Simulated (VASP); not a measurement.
# TiSb2 (I4/mcm) in VASP: a series of runs

The runs below take TiSb2 through single point, with BLYP, LDA, PBEsol.

Program: VASP 6.6.1. These are calculated values, not measurements. Logs are shortened: lines on timing, memory, paths and dates and some standing lists are left out, and cuts for length are marked.

**1. The cell of the first run**

It takes space group I4/mcm (No. 140, tetragonal). The conventional cell has a = 6.660 Å, b = 6.660 Å, c = 5.818 Å, α = 90.00°, β = 90.00°, γ = 90.00°. Within 3.8 Å of Ti (site symmetry 422) lie 2 Ti at 2.91 Å and 8 Sb at 2.92 Å. Sb (site symmetry m2m) has 11 Sb at 2.85 to 3.58 Å and 4 Ti at 2.92 Å within 3.8 Å.

**2. Single point, BLYP**

INCAR

```
SYSTEM = TiSb2
  PREC = Accurate
  ENCUT = 500
  EDIFF = 1E-6
  ISMEAR = 1
  SIGMA = 0.1
  LREAL = .False.
  LASPH = .True.
  NELM = 120
  ALGO = Normal
  ISIF = 2
  LWAVE = .False.
  LCHARG = .False.
  GGA = B5
  ALDAX = 1.0
  AGGAX = 1.0
  AGGAC = 1.0
  ALDAC = 0.0
  NBANDS = 31
  GGA_COMPAT = .False.
```

KPOINTS

```
regular mesh
0
Gamma
  6 6 6
  0 0 0
```

POSCAR

```
TiSb2
1.0
   -3.3300000000      3.3300000000      2.9090000000
    3.3300000000     -3.3300000000      2.9090000000
    3.3300000000      3.3300000000     -2.9090000000
Ti Sb
2 4
Direct
    0.2500000000      0.2500000000      0.0000000000
    0.7500000000      0.7500000000      0.0000000000
    0.6515600000      0.1515600000      0.8031200000
    0.1515600000      0.3484400000      0.5000000000
    0.3484400000      0.8484400000      0.1968800000
    0.8484400000      0.6515600000      0.5000000000
```

Potentials or basis: VASP PAW PBE potentials, release 64 (Ti_sv, Sb).

Started as:

```console
$ cat potpaw_PBE.64/Ti_sv/POTCAR potpaw_PBE.64/Sb/POTCAR > POTCAR
$ mpirun -np 1 vasp_std > vasp.out
```

OUTCAR:

```text
SYSTEM = TiSb2
   PREC = Accurate
   ENCUT = 500
   EDIFF = 1E-6
   ISMEAR = 1
   LREAL = .False.
   LASPH = .True.
   NELM = 120
   ISIF = 2
   GGA = B5

 ion  position               nearest neighbor table
   1  0.250  0.250  0.000-   2 2.91   2 2.91   4 2.92   4 2.92   6 2.92   6 2.92   3 2.92   5 2.92
                             3 2.92   5 2.92
   2  0.750  0.750  0.000-   1 2.91   1 2.91   6 2.92   6 2.92   4 2.92   4 2.92   5 2.92   3 2.92
                             5 2.92   3 2.92
   3  0.652  0.152  0.803-   5 2.85   2 2.92   1 2.92   2 2.92   1 2.92   5 3.45   5 3.45   6 3.54
                             4 3.54   4 3.54   6 3.54   6 3.58   4 3.58   4 3.58   6 3.58
   4  0.152  0.348  0.500-   6 2.85   1 2.92   2 2.92   1 2.92   2 2.92   6 3.45   6 3.45   5 3.54
                             3 3.54   3 3.54   5 3.54   3 3.58   5 3.58   3 3.58   5 3.58
   5  0.348  0.848  0.197-   3 2.85   1 2.92   2 2.92   1 2.92   2 2.92   3 3.45   3 3.45   6 3.54
                             4 3.54   6 3.54   4 3.54   6 3.58   4 3.58   6 3.58   4 3.58
   6  0.848  0.652  0.500-   4 2.85   2 2.92   1 2.92   2 2.92   1 2.92   4 3.45   4 3.45   5 3.54
                             3 3.54   3 3.54   5 3.54   3 3.58   5 3.58   5 3.58   3 3.58

  LATTYP: Found a body centered tetragonal cell.
 ALAT       =     6.6600000000
 C/A-ratio  =     0.8735735736

  Lattice vectors:

 A1 = (  -3.3300000000,   3.3300000000,   2.9090000000)
 A2 = (   3.3300000000,  -3.3300000000,   2.9090000000)
 A3 = (   3.3300000000,   3.3300000000,  -2.9090000000)

Analysis of symmetry for initial positions (statically):
=====================================================================
 Subroutine PRICEL returns:
 Original cell was already a primitive cell.

 Routine SETGRP: Setting up the symmetry group for a
 body centered tetragonal supercell.

 Subroutine GETGRP returns: Found 16 space group operations
 (whereof  8 operations were pure point group operations)
 out of a pool of 16 trial point group operations.

The static configuration has the point symmetry C_4h.
 The point group associated with its full space group is D_4h.

Analysis of symmetry for dynamics (positions and initial velocities):
=====================================================================
 Subroutine PRICEL returns:
 Original cell was already a primitive cell.

 Routine SETGRP: Setting up the symmetry group for a
 body centered tetragonal supercell.

 Subroutine GETGRP returns: Found 16 space group operations
 (whereof  8 operations were pure point group operations)
 out of a pool of 16 trial point group operations.

The dynamic configuration has the point symmetry C_4h.
 The point group associated with its full space group is D_4h.

 Subroutine INISYM returns: Found 16 space group operations
 (whereof  8 operations are pure point group operations),
 and found     1 'primitive' translations

----------------------------------------------------------------------------------------

                                     Primitive cell

  volume of cell :     129.0304

  direct lattice vectors                    reciprocal lattice vectors
    -3.330000000  3.330000000  2.909000000     0.000000000  0.150150150  0.171880371
     3.330000000 -3.330000000  2.909000000     0.150150150  0.000000000  0.171880371
     3.330000000  3.330000000 -2.909000000     0.150150150  0.150150150  0.000000000

  length of vectors
     5.535348318  5.535348318  5.535348318     0.228227802  0.228227802  0.212344379

  position of ions in fractional coordinates (direct lattice)
     0.250000000  0.250000000  0.000000000
     0.750000000  0.750000000  0.000000000
     0.651560000  0.151560000  0.803120000
     0.151560000  0.348440000  0.500000000
     0.348440000  0.848440000  0.196880000
     0.848440000  0.651560000  0.500000000

  ion indices of the primitive-cell ions
   primitive index   ion index
                 1           1
                 2           2
                 3           3
                 4           4
                 5           5
                 6           6

----------------------------------------------------------------------------------------

 KPOINTS: regular mesh

Automatic generation of k-mesh.
 Grid dimensions read from file:
 generate k-points for:    6    6    6

 Generating k-lattice:

  Cartesian coordinates                     Fractional coordinates (reciprocal lattice)
     0.000000000  0.025025025  0.028646729     0.166666667  0.000000000 -0.000000000
     0.025025025  0.000000000  0.028646729     0.000000000  0.166666667 -0.000000000
     0.025025025  0.025025025  0.000000000     0.000000000  0.000000000  0.166666667

  Length of vectors
     0.038037967  0.038037967  0.035390730

  Shift w.r.t. Gamma in fractional coordinates (k-lattice)
     0.000000000  0.000000000  0.000000000

 Subroutine IBZKPT returns following result:
 ===========================================

 Found     30 irreducible k-points:

 Following reciprocal coordinates:
            Coordinates               Weight
  0.000000  0.000000  0.000000      1.000000
  0.166667 -0.000000  0.000000      8.000000
  0.333333  0.000000  0.000000      8.000000
  0.500000 -0.000000  0.000000      4.000000
  0.166667  0.166667  0.000000      8.000000
  0.333333  0.166667  0.000000     16.000000
[... 16 lines left out ...]
 -0.333333 -0.333333  0.166667      8.000000
 -0.166667 -0.333333  0.166667      8.000000
 [... further k-points ...]
   k-points           NKPTS =     30   k-points in BZ     NKDIM =     30   number of bands    NBANDS=     31
   number of dos      NEDOS =    301   number of ions     NIONS =      6
   total plane-waves  NPLWV =  64000
   dimension x,y,z NGX =    40 NGY =   40 NGZ =   40
   dimension x,y,z NGXF=    80 NGYF=   80 NGZF=   80
   ions per type =               2   4
   NGX,Y,Z   is equivalent  to a cutoff of  12.01, 12.01, 12.01 a.u.
   NGXF,Y,Z  is equivalent  to a cutoff of  24.03, 24.03, 24.03 a.u.
 SYSTEM =  TiSb2
   PREC   = accura    normal or accurate (medium, high low for compatibility)
   ISTART =      0    job   : 0-new  1-cont  2-samecut
   ICHARG =      2    charge: 1-file 2-atom 10-const
   ISPIN  =      1    spin polarized calculation?
   LNONCOLLINEAR =      F non collinear calculations
   LSORBIT =      F    spin-orbit coupling
   LASPH  =      T    aspherical Exc in radial PAW
   ENCUT  =  500.0 eV  36.75 Ry    6.06 a.u.  10.09 10.09 10.09*2*pi/ulx,y,z
   NELM   =    120;   NELMIN=  2; NELMDL= -5     # of ELM steps
   EDIFF  = 0.1E-05   stopping-criterion for ELM
   LREAL  =      F    real-space projection
   EDIFFG = 0.1E-04   stopping-criterion for IOM
   NSW    =      0    number of steps for IOM
   IBRION =     -1    ionic relax: 0-MD 1-quasi-New 2-CG
   NFREE  =      0    steps in history (QN), initial steepest desc. (CG)
   ISIF   =      2    stress and relaxation
   ISYM   =      2    0-nonsym 1-usesym 2-fastsym
   POTIM  = 0.5000    time-step for ionic-motion
   TEBEG  =    0.0;   TEEND  =   0.0 temperature during run
   PSTRESS=    0.0 pullay stress
   NELECT =      44.0000    total number of electrons
   NUPDOWN=      -1.0000    fix difference up-down
   EMIN   =  10.00;   EMAX   =-10.00  energy-range for DOS
   EFERMI =   0.00;   METHOD = LEGACY
   ISMEAR =     1;   SIGMA  =   0.10  broadening in eV -4-tet -1-fermi 0-gaus
   EFERMI_NEDOS =   21; number of points for ismear=-14 and -15
   IALGO  =     38    algorithm
   IMIX   =      4    mixing-type and parameters
     AMIX     =   0.40;   BMIX     =  1.00
     AMIX_MAG =   1.60;   BMIX_MAG =  1.00
  volume/ion in A,a.u.               =      21.51       145.12
  Fermi-wavevector in a.u.,A,eV,Ry     =   1.143743  2.161360 17.798425  1.308147
  Thomas-Fermi vector in A             =   2.280437
   LORBIT       =      0    0 simple, 1 ext, 2 COOP (PROOUT), +10 PAW based schemes
   GGA     = B5    functional components
   LHFCALC =     F    Hartree Fock is set to
   AEXX    =    0.0000 exact exchange contribution
   IVDW    =     0    specifies the selected vdW correction
   LEPSILON=     F    determine dielectric tensor
   LRPA    =     F    only Hartree local field effects (RPA)
 non-spin polarized calculation
 Methfessel and Paxton  Order N= 1 SIGMA  =   0.10
  energy-cutoff  :      500.00
  volume of cell :      129.03
 maximum number of plane-waves:      3294
   NGX = 21   NGY = 21   NGZ = 21

 number of electron      43.9999993 magnetization

 Free energy of the ion-electron system (eV)
  ---------------------------------------------------
  ext. energy  EPLUGINS =         0.00000000
  ---------------------------------------------------
  free energy    TOTEN  =       -28.32937585 eV

  energy without entropy =      -28.32580344  energy(sigma->0) =      -28.32818505

 E-fermi :  10.1449     XC(G=0): -10.3116

 val. band max:       10.1390805504   @ k =  -0.3333  -0.3333   0.1667
 cond. band min:      10.1740434471   @ k =   0.3333   0.3333   0.1667
 fundamental gap:      0.0349628966
 Fermi energy:        10.1449281369

 k-point     1 :       0.0000    0.0000    0.0000
  band No.  band energies     occupation
      1     -46.6140      2.00000
      2     -46.5720      2.00000
      3     -23.1704      2.00000
      4     -23.0987      2.00000
      5     -23.0987      2.00000
      6     -23.0574      2.00000
[... 23 lines left out ...]
     30      12.5568      0.00000
     31      13.8515      0.00000

 k-point     2 :       0.1667   -0.0000    0.0000
  band No.  band energies     occupation
      1     -46.6112      2.00000
      2     -46.5748      2.00000
      3     -23.1468      2.00000
      4     -23.0960      2.00000
      5     -23.0960      2.00000
      6     -23.0603      2.00000
[... 23 lines left out ...]
     30      12.5442      0.00000
     31      12.9851      0.00000

 k-point     3 :       0.3333    0.0000    0.0000
  band No.  band energies     occupation
      1     -46.6036      2.00000
      2     -46.5826      2.00000
      3     -23.0887      2.00000
      4     -23.0886      2.00000
      5     -23.0821      2.00000
      6     -23.0680      2.00000
[... 703 lines left out ...]
     30      13.0657      0.00000
     31      13.5265      0.00000

 k-point    24 :      -0.1667   -0.3333    0.1667
  band No.  band energies     occupation
      1     -46.5932      2.00000
      2     -46.5930      2.00000
      3     -23.0799      2.00000
      4     -23.0799      2.00000
      5     -23.0769      2.00000
      6     -23.0769      2.00000
[... 23 lines left out ...]
     30      13.2776      0.00000
     31      13.5439      0.00000

 [... further k-points ...]
[... 5 lines left out ...]
  --------------------------------------------------------------------------------------
  -------------------------------------------------------------------------------------
  Total        6.9175642      6.9175642      5.6252730      0.0000000      0.0000000     -0.0000000
  in kB       85.8957349     85.8957349     69.8492917      0.0000000      0.0000000     -0.0000000
  external PRESSURE =      80.5469205 kB  Pullay stress =       0.0000000 kB

 VOLUME and BASIS-vectors are now :
 -----------------------------------------------------------------------------
  energy-cutoff  :      500.00
  volume of cell :      129.03
      direct lattice vectors                 reciprocal lattice vectors
    -3.330000000  3.330000000  2.909000000     0.000000000  0.150150150  0.171880371
     3.330000000 -3.330000000  2.909000000     0.150150150  0.000000000  0.171880371
     3.330000000  3.330000000 -2.909000000     0.150150150  0.150150150  0.000000000

 POSITION                                       TOTAL-FORCE (eV/Angst)
 -----------------------------------------------------------------------------------
      0.00000      0.00000      1.45450        -0.000000     -0.000000     -0.000000
      0.00000      0.00000      4.36350        -0.000000     -0.000000     -0.000000
      1.00939      4.33939      0.00000         0.137386      0.137386      0.000000
      2.32061      1.00939      0.00000        -0.137386      0.137386     -0.000000
      2.32061     -1.00939      2.90900        -0.137386     -0.137386     -0.000000
      1.00939      2.32061      2.90900         0.137386     -0.137386     -0.000000
 -----------------------------------------------------------------------------------
    total drift:                               -0.000000     -0.000000      0.000000

  FREE ENERGIE OF THE ION-ELECTRON SYSTEM (eV)
  ---------------------------------------------------
  free  energy   TOTEN  =       -28.3293758499 eV

  energy  without entropy=      -28.3258034370  energy(sigma->0) =      -28.32818505
```

It took 4.1 min on 1 thread of Intel Xeon 8259CL, shared host; peak memory 0.29 GiB.

Results:

```
Free energy            : -28.3294 eV
Pressure               : 8.1 GPa
Largest force          : 0.194 eV/Å
Band gap on the k mesh : zero (band 22 reaches 10.75 eV, above the bottom of band 23 at 10.11 eV)
```

Forces in eV/Å, atoms in the order of the input:
```
Ti   0.000  0.000  0.000
Ti   0.000  0.000  0.000
Sb   0.137  0.137  0.000
Sb  -0.137  0.137  0.000
Sb  -0.137 -0.137  0.000
Sb   0.137 -0.137  0.000
```

Caveat: the PAW data sets were made with another functional, which shifts forces and pressure a little; spin-orbit coupling is left out, which moves the levels of the heavy elements.

**3. Single point, LDA**

INCAR

```
SYSTEM = TiSb2
PREC     = Accurate       ! precision mode
ENCUT    = 500            ! plane-wave cutoff, eV
EDIFF    = 1E-6           ! SCF threshold, eV
ISMEAR   = 1              ! smearing method
SIGMA    = 0.1            ! smearing width, eV
LREAL    = .FALSE.        ! projectors in reciprocal space
LASPH    = .TRUE.         ! aspherical terms in the spheres
NELM     = 120            ! most SCF steps
ALGO     = Normal         ! electronic algorithm
ISIF     = 2              ! what is computed and relaxed
LWAVE    = .FALSE.        ! write WAVECAR
LCHARG   = .FALSE.        ! write CHGCAR
GGA      = CA             ! functional
NBANDS   = 31             ! bands
GGA_COMPAT= .FALSE.
```

KPOINTS

```
Automatic mesh
0
G
  6 6 6
  0 0 0
```

POSCAR is that of step 2.

Potentials or basis: VASP PAW LDA potentials, release 64 (Ti_sv, Sb).

Started as:

```console
$ cat potpaw_LDA.64/Ti_sv/POTCAR potpaw_LDA.64/Sb/POTCAR > POTCAR
$ mpirun -np 1 vasp_std > vasp.out
```

It took 3 min on 1 thread of Intel Xeon 8259CL, shared host; peak memory 0.26 GiB.

The run converged. Its results:

```yaml
Free_energy: -39.1620 eV
Pressure: -4.3 GPa
Largest_force: 0.198 eV/Å
Band_gap_on_the_k_mesh: zero (band 22 reaches 10.12 eV, above the bottom of band 23 at 9.48 eV)
```

Forces on the atoms (eV/Å):
```
Ti   0.000  0.000  0.000
Ti   0.000  0.000  0.000
Sb   0.140  0.140  0.000
Sb  -0.140  0.140  0.000
Sb  -0.140 -0.140  0.000
Sb   0.140 -0.140  0.000
```

Stress tensor (GPa, compression positive):
```
-3.94  0.00  0.00
 0.00 -3.94  0.00
 0.00  0.00 -5.05
```

Levels at points of the mesh, in eV from the Fermi level:
```csv
k point,band 20,band 21,band 22,band 23,band 24,band 25
"(0.00, 0.00, 0.00)",-2.38,-1.56,-0.80,0.46,0.82,1.46
"(0.50, 0.00, 0.00)",-1.19,-0.56,-0.56,0.54,0.54,0.99
"(0.50, 0.50, 0.00)",-1.95,-0.63,-0.60,0.32,0.72,1.00
"(0.50, 0.50, 0.50)",-0.45,-0.40,0.59,0.59,0.67,0.81
```

Caveat: spin-orbit coupling is left out, which moves the levels of the heavy elements.

(Part 1 of 2 ends here.)
